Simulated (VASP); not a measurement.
# TiTeS (P3m1) in VASP: single point with PBEsol

Aim: the single point of TiTeS with PBEsol.

Everything below comes from runs of VASP 6.6.1. Logs are shortened: lines on timing, memory, paths and dates and some standing lists are left out, and cuts for length are marked.

## 1. The cell of the first run

Symmetry: P3m1, No. 156, trigonal system. The conventional cell has a = 3.604 Å, b = 3.604 Å, c = 6.526 Å, α = 90.00°, β = 90.00°, γ = 120.00°. Ti (site symmetry 3m) has 3 S at 2.41 Å and 3 Te at 2.80 Å within 3.2 Å. Within 3.8 Å of Te (site symmetry 3m) lie 3 Ti at 2.80 Å and 6 Te at 3.60 Å and 3 S at 3.72 Å. S (site symmetry 3m) has 3 Ti at 2.41 Å within 3.2 Å.

## 2. Single point, PBEsol

Input file INCAR:

```
PREC = Accurate
ENCUT = 500
EDIFF = 1E-6
ISMEAR = -1
SIGMA = 0.05
LREAL = False
LASPH = True
NELM = 120
ALGO = Normal
ISIF = 2
LWAVE = False
LCHARG = True
GGA = PS
LELF = True
LVHAR = True
NBANDS = 19
GGA_COMPAT = False
```

Input file KPOINTS:

```
regular mesh
0
Gamma
  6 6 2
```

Input file POSCAR:

```
TiTeS
1.0
    3.6035010000      0.0000000000      0.0000000000
   -1.8017510000      3.1207240000      0.0000000000
    0.0000000000      0.0000000000      6.5255860000
Ti Te S
1 1 1
Direct
    0.3333333333      0.6666666667      0.0332650000
    0.0000000000      0.0000000000      0.7470100000
    0.6666666667      0.3333333333      0.2197240000
```

Potentials or basis: VASP PAW PBE potentials, release 64 (Ti_sv, Te, S).

On the command line:

```console
$ cat potpaw_PBE.64/Ti_sv/POTCAR potpaw_PBE.64/Te/POTCAR potpaw_PBE.64/S/POTCAR > POTCAR
$ mpirun -np 1 vasp_std > vasp.out
```

OUTCAR:

```text
PREC = Accurate
   ENCUT = 500
   EDIFF = 1E-6
   ISMEAR = -1
   LREAL = False
   LASPH = True
   NELM = 120
   ISIF = 2
   GGA = PS

 ion  position               nearest neighbor table
   1  0.333  0.667  0.033-   3 2.41   3 2.41   3 2.41   2 2.80   2 2.80   2 2.80
   2  0.000  0.000  0.747-   1 2.80   1 2.80   1 2.80
   3  0.667  0.333  0.220-   1 2.41   1 2.41   1 2.41

  LATTYP: Found a hexagonal cell.
 ALAT       =     3.6035010000
 C/A-ratio  =     1.8109016759

  Lattice vectors:

 A1 = (   3.6035010000,   0.0000000000,   0.0000000000)
 A2 = (  -1.8017510000,   3.1207240000,   0.0000000000)
 A3 = (   0.0000000000,   0.0000000000,   6.5255860000)

Analysis of symmetry for initial positions (statically):
=====================================================================
 Subroutine PRICEL returns:
 Original cell was already a primitive cell.

 Routine SETGRP: Setting up the symmetry group for a
 hexagonal supercell.

 Subroutine GETGRP returns: Found  6 space group operations
 (whereof  6 operations were pure point group operations)
 out of a pool of 24 trial point group operations.

The static configuration has the point symmetry C_3v.

Analysis of symmetry for dynamics (positions and initial velocities):
=====================================================================
 Subroutine PRICEL returns:
 Original cell was already a primitive cell.

 Routine SETGRP: Setting up the symmetry group for a
 hexagonal supercell.

 Subroutine GETGRP returns: Found  6 space group operations
 (whereof  6 operations were pure point group operations)
 out of a pool of 24 trial point group operations.

The dynamic configuration has the point symmetry C_3v.

 Subroutine INISYM returns: Found  6 space group operations
 (whereof  6 operations are pure point group operations),
 and found     1 'primitive' translations

----------------------------------------------------------------------------------------

                                     Primitive cell

  volume of cell :      73.3837

  direct lattice vectors                    reciprocal lattice vectors
     3.603501000  0.000000000  0.000000000     0.277507901  0.160219276  0.000000000
    -1.801751000  3.120724000  0.000000000     0.000000000  0.320438462  0.000000000
     0.000000000  0.000000000  6.525586000     0.000000000  0.000000000  0.153242942

  length of vectors
     3.603501000  3.603501762  6.525586000     0.320438530  0.320438462  0.153242942

  position of ions in fractional coordinates (direct lattice)
     0.333333333  0.666666667  0.033265000
     0.000000000  0.000000000  0.747010000
     0.666666667  0.333333333  0.219724000

  ion indices of the primitive-cell ions
   primitive index   ion index
                 1           1
                 2           2
                 3           3

----------------------------------------------------------------------------------------

 KPOINTS: regular mesh

Automatic generation of k-mesh.
 Grid dimensions read from file:
 generate k-points for:    6    6    2

 Generating k-lattice:

  Cartesian coordinates                     Fractional coordinates (reciprocal lattice)
     0.046251317  0.026703213  0.000000000     0.166666667 -0.000000000  0.000000000
     0.000000000  0.053406410  0.000000000     0.000000000  0.166666667  0.000000000
     0.000000000  0.000000000  0.076621471     0.000000000  0.000000000  0.500000000

  Length of vectors
     0.053406422  0.053406410  0.076621471

  Shift w.r.t. Gamma in fractional coordinates (k-lattice)
     0.000000000  0.000000000  0.000000000

 Subroutine IBZKPT returns following result:
 ===========================================

 Found     14 irreducible k-points:

 Following reciprocal coordinates:
            Coordinates               Weight
  0.000000  0.000000  0.000000      1.000000
  0.166667  0.000000  0.000000      6.000000
  0.333333  0.000000  0.000000      6.000000
  0.500000  0.000000  0.000000      3.000000
  0.166667  0.166667  0.000000      6.000000
  0.333333  0.166667  0.000000     12.000000
  0.333333  0.333333  0.000000      2.000000
  0.000000  0.000000  0.500000      1.000000
  0.166667  0.000000  0.500000      6.000000
  0.333333  0.000000  0.500000      6.000000
  0.500000  0.000000  0.500000      3.000000
  0.166667  0.166667  0.500000      6.000000
  0.333333  0.166667  0.500000     12.000000
  0.333333  0.333333  0.500000      2.000000
   k-points           NKPTS =     14   k-points in BZ     NKDIM =     14   number of bands    NBANDS=     19
   number of dos      NEDOS =    301   number of ions     NIONS =      3
   total plane-waves  NPLWV =  37632
   dimension x,y,z NGX =    28 NGY =   28 NGZ =   48
   dimension x,y,z NGXF=    56 NGYF=   56 NGZF=   96
   ions per type =               1   1   1
   NGX,Y,Z   is equivalent  to a cutoff of  12.92, 12.92, 12.23 a.u.
   NGXF,Y,Z  is equivalent  to a cutoff of  25.84, 25.84, 24.46 a.u.
 SYSTEM =  unknown system
   PREC   = accura    normal or accurate (medium, high low for compatibility)
   ISTART =      0    job   : 0-new  1-cont  2-samecut
   ICHARG =      2    charge: 1-file 2-atom 10-const
   ISPIN  =      1    spin polarized calculation?
   LNONCOLLINEAR =      F non collinear calculations
   LSORBIT =      F    spin-orbit coupling
   LASPH  =      T    aspherical Exc in radial PAW
   ENCUT  =  500.0 eV  36.75 Ry    6.06 a.u.   6.57  6.57 11.90*2*pi/ulx,y,z
   NELM   =    120;   NELMIN=  2; NELMDL= -5     # of ELM steps
   EDIFF  = 0.1E-05   stopping-criterion for ELM
   LREAL  =      F    real-space projection
   EDIFFG = 0.1E-04   stopping-criterion for IOM
   NSW    =      0    number of steps for IOM
   IBRION =     -1    ionic relax: 0-MD 1-quasi-New 2-CG
   NFREE  =      0    steps in history (QN), initial steepest desc. (CG)
   ISIF   =      2    stress and relaxation
   ISYM   =      2    0-nonsym 1-usesym 2-fastsym
   POTIM  = 0.5000    time-step for ionic-motion
   TEBEG  =    0.0;   TEEND  =   0.0 temperature during run
   PSTRESS=    0.0 pullay stress
   NELECT =      24.0000    total number of electrons
   NUPDOWN=      -1.0000    fix difference up-down
   EMIN   =  10.00;   EMAX   =-10.00  energy-range for DOS
   EFERMI =   0.00;   METHOD = LEGACY
   ISMEAR =    -1;   SIGMA  =   0.05  broadening in eV -4-tet -1-fermi 0-gaus
   EFERMI_NEDOS =   21; number of points for ismear=-14 and -15
   IALGO  =     38    algorithm
   IMIX   =      4    mixing-type and parameters
     AMIX     =   0.40;   BMIX     =  1.00
     AMIX_MAG =   1.60;   BMIX_MAG =  1.00
  volume/ion in A,a.u.               =      24.46       165.07
  Fermi-wavevector in a.u.,A,eV,Ry     =   1.127921  2.131462 17.309415  1.272206
  Thomas-Fermi vector in A             =   2.264609
   LORBIT       =      0    0 simple, 1 ext, 2 COOP (PROOUT), +10 PAW based schemes
   GGA     = PS    functional components
   LHFCALC =     F    Hartree Fock is set to
   AEXX    =    0.0000 exact exchange contribution
   IVDW    =     0    specifies the selected vdW correction
   LEPSILON=     F    determine dielectric tensor
   LRPA    =     F    only Hartree local field effects (RPA)
 non-spin polarized calculation
  energy-cutoff  :      500.00
  volume of cell :       73.38
 maximum number of plane-waves:      1907
 NGX is ok and might be reduce to    28
   NGX = 13   NGY = 13   NGZ = 23

 number of electron      24.0000001 magnetization

 Free energy of the ion-electron system (eV)
  ---------------------------------------------------
  ext. energy  EPLUGINS =         0.00000000
  ---------------------------------------------------
  free energy    TOTEN  =       -19.35497356 eV

  energy without entropy =      -19.34422687  energy(sigma->0) =      -19.34960022

 E-fermi :   5.6860     XC(G=0):  -9.7138

 val. band max:        5.6567834564   @ k =   0.5000   0.0000   0.5000
 cond. band min:       5.7437590245   @ k =   0.3333   0.0000   0.5000
 fundamental gap:      0.0869755681
 Fermi energy:         5.6860172753

 k-point     1 :       0.0000    0.0000    0.0000
  band No.  band energies     occupation
      1     -51.7941      2.00000
      2     -28.1350      2.00000
      3     -28.1350      2.00000
      4     -28.1106      2.00000
      5      -7.8271      2.00000
      6      -6.0604      2.00000
[... 11 lines left out ...]
     18      10.1655      0.00000
     19      12.0089      0.00000

 k-point     2 :       0.1667    0.0000    0.0000
  band No.  band energies     occupation
      1     -51.7926      2.00000
      2     -28.1543      2.00000
      3     -28.1394      2.00000
      4     -28.1068      2.00000
      5      -7.6007      2.00000
      6      -5.8443      2.00000
[... 11 lines left out ...]
     18      11.1868      0.00000
     19      12.6602      0.00000

 k-point     3 :       0.3333    0.0000    0.0000
  band No.  band energies     occupation
      1     -51.7896      2.00000
      2     -28.1923      2.00000
      3     -28.1481      2.00000
      4     -28.0993      2.00000
      5      -7.1316      2.00000
      6      -5.2488      2.00000
[... 11 lines left out ...]
     18      11.4103      0.00000
     19      11.8849      0.00000

 k-point     4 :       0.5000    0.0000    0.0000
  band No.  band energies     occupation
      1     -51.7881      2.00000
      2     -28.2112      2.00000
      3     -28.1524      2.00000
      4     -28.0955      2.00000
      5      -6.8942      2.00000
      6      -4.7901      2.00000
[... 187 lines left out ...]
     18      12.4729      0.00000
     19      12.8801      0.00000

 k-point    13 :       0.3333    0.1667    0.5000
  band No.  band energies     occupation
      1     -51.7881      2.00000
      2     -28.2015      2.00000
      3     -28.1623      2.00000
      4     -28.0956      2.00000
      5      -6.8972      2.00000
      6      -4.8114      2.00000
[... 11 lines left out ...]
     18      11.0433      0.00000
     19      12.0300      0.00000

 k-point    14 :       0.3333    0.3333    0.5000
  band No.  band energies     occupation
      1     -51.7873      2.00000
      2     -28.1915      2.00000
      3     -28.1839      2.00000
      4     -28.0937      2.00000
      5      -6.7974      2.00000
      6      -4.5245      2.00000
[... 11 lines left out ...]
     18      11.8202      0.00000
     19      11.9119      0.00000

------------------------ aborting loop because EDIFF is reached ----------------------------------------

  FORCE on cell =-STRESS in cart. coord.  units (eV):
  Direction    XX          YY          ZZ          XY          YZ          ZX
  --------------------------------------------------------------------------------------
  -------------------------------------------------------------------------------------
  Total       -1.4833043     -1.4833049     -0.6466175      0.0000002     -0.0000000      0.0000000
  in kB      -32.3848071    -32.3848193    -14.1175239      0.0000052     -0.0000000      0.0000000
  external PRESSURE =     -26.2957168 kB  Pullay stress =       0.0000000 kB

 VOLUME and BASIS-vectors are now :
 -----------------------------------------------------------------------------
  energy-cutoff  :      500.00
  volume of cell :       73.38
      direct lattice vectors                 reciprocal lattice vectors
     3.603501000  0.000000000  0.000000000     0.277507901  0.160219276  0.000000000
    -1.801751000  3.120724000  0.000000000     0.000000000  0.320438462  0.000000000
     0.000000000  0.000000000  6.525586000     0.000000000  0.000000000  0.153242942

 POSITION                                       TOTAL-FORCE (eV/Angst)
 -----------------------------------------------------------------------------------
     -0.00000      2.08048      0.21707        -0.000000      0.000000      0.151996
      0.00000      0.00000      4.87468         0.000000      0.000000      0.022468
      1.80175      1.04024      1.43383         0.000000      0.000000     -0.174464
 -----------------------------------------------------------------------------------
    total drift:                               -0.000001     -0.000002     -0.000279

  FREE ENERGIE OF THE ION-ELECTRON SYSTEM (eV)
  ---------------------------------------------------
  free  energy   TOTEN  =       -19.3549735614 eV

  energy  without entropy=      -19.3442268714  energy(sigma->0) =      -19.34960022
```

Run time: 21 s. Hardware: 1 thread of Intel Xeon 8481C, shared host; peak memory 0.19 GiB.

What came out:

* Free energy: -19.3550 eV
* Pressure: -2.6 GPa
* Largest force: 0.174 eV/Å
* Band gap on the k mesh: zero (bands 12 and 13 overlap by 0.26 eV)

Forces on the atoms (eV/Å):
```
Ti   0.000  0.000  0.152
Te   0.000  0.000  0.022
S    0.000  0.000 -0.174
```

Stress tensor (GPa, compression positive):
```
-3.24  0.00  0.00
 0.00 -3.24  0.00
 0.00  0.00 -1.41
```

Caveat: the k points lie up to 0.48 Å⁻¹ apart; the PAW data sets were made with another functional, which shifts forces and pressure a little; spin-orbit coupling is left out, which moves the levels of the heavy elements; this functional lacks dispersion, which binds layers or chains, so the pressure and a relaxed spacing across them are unreliable.

The gap in the log of VASP goes by the Fermi energy; the results here count the filled bands.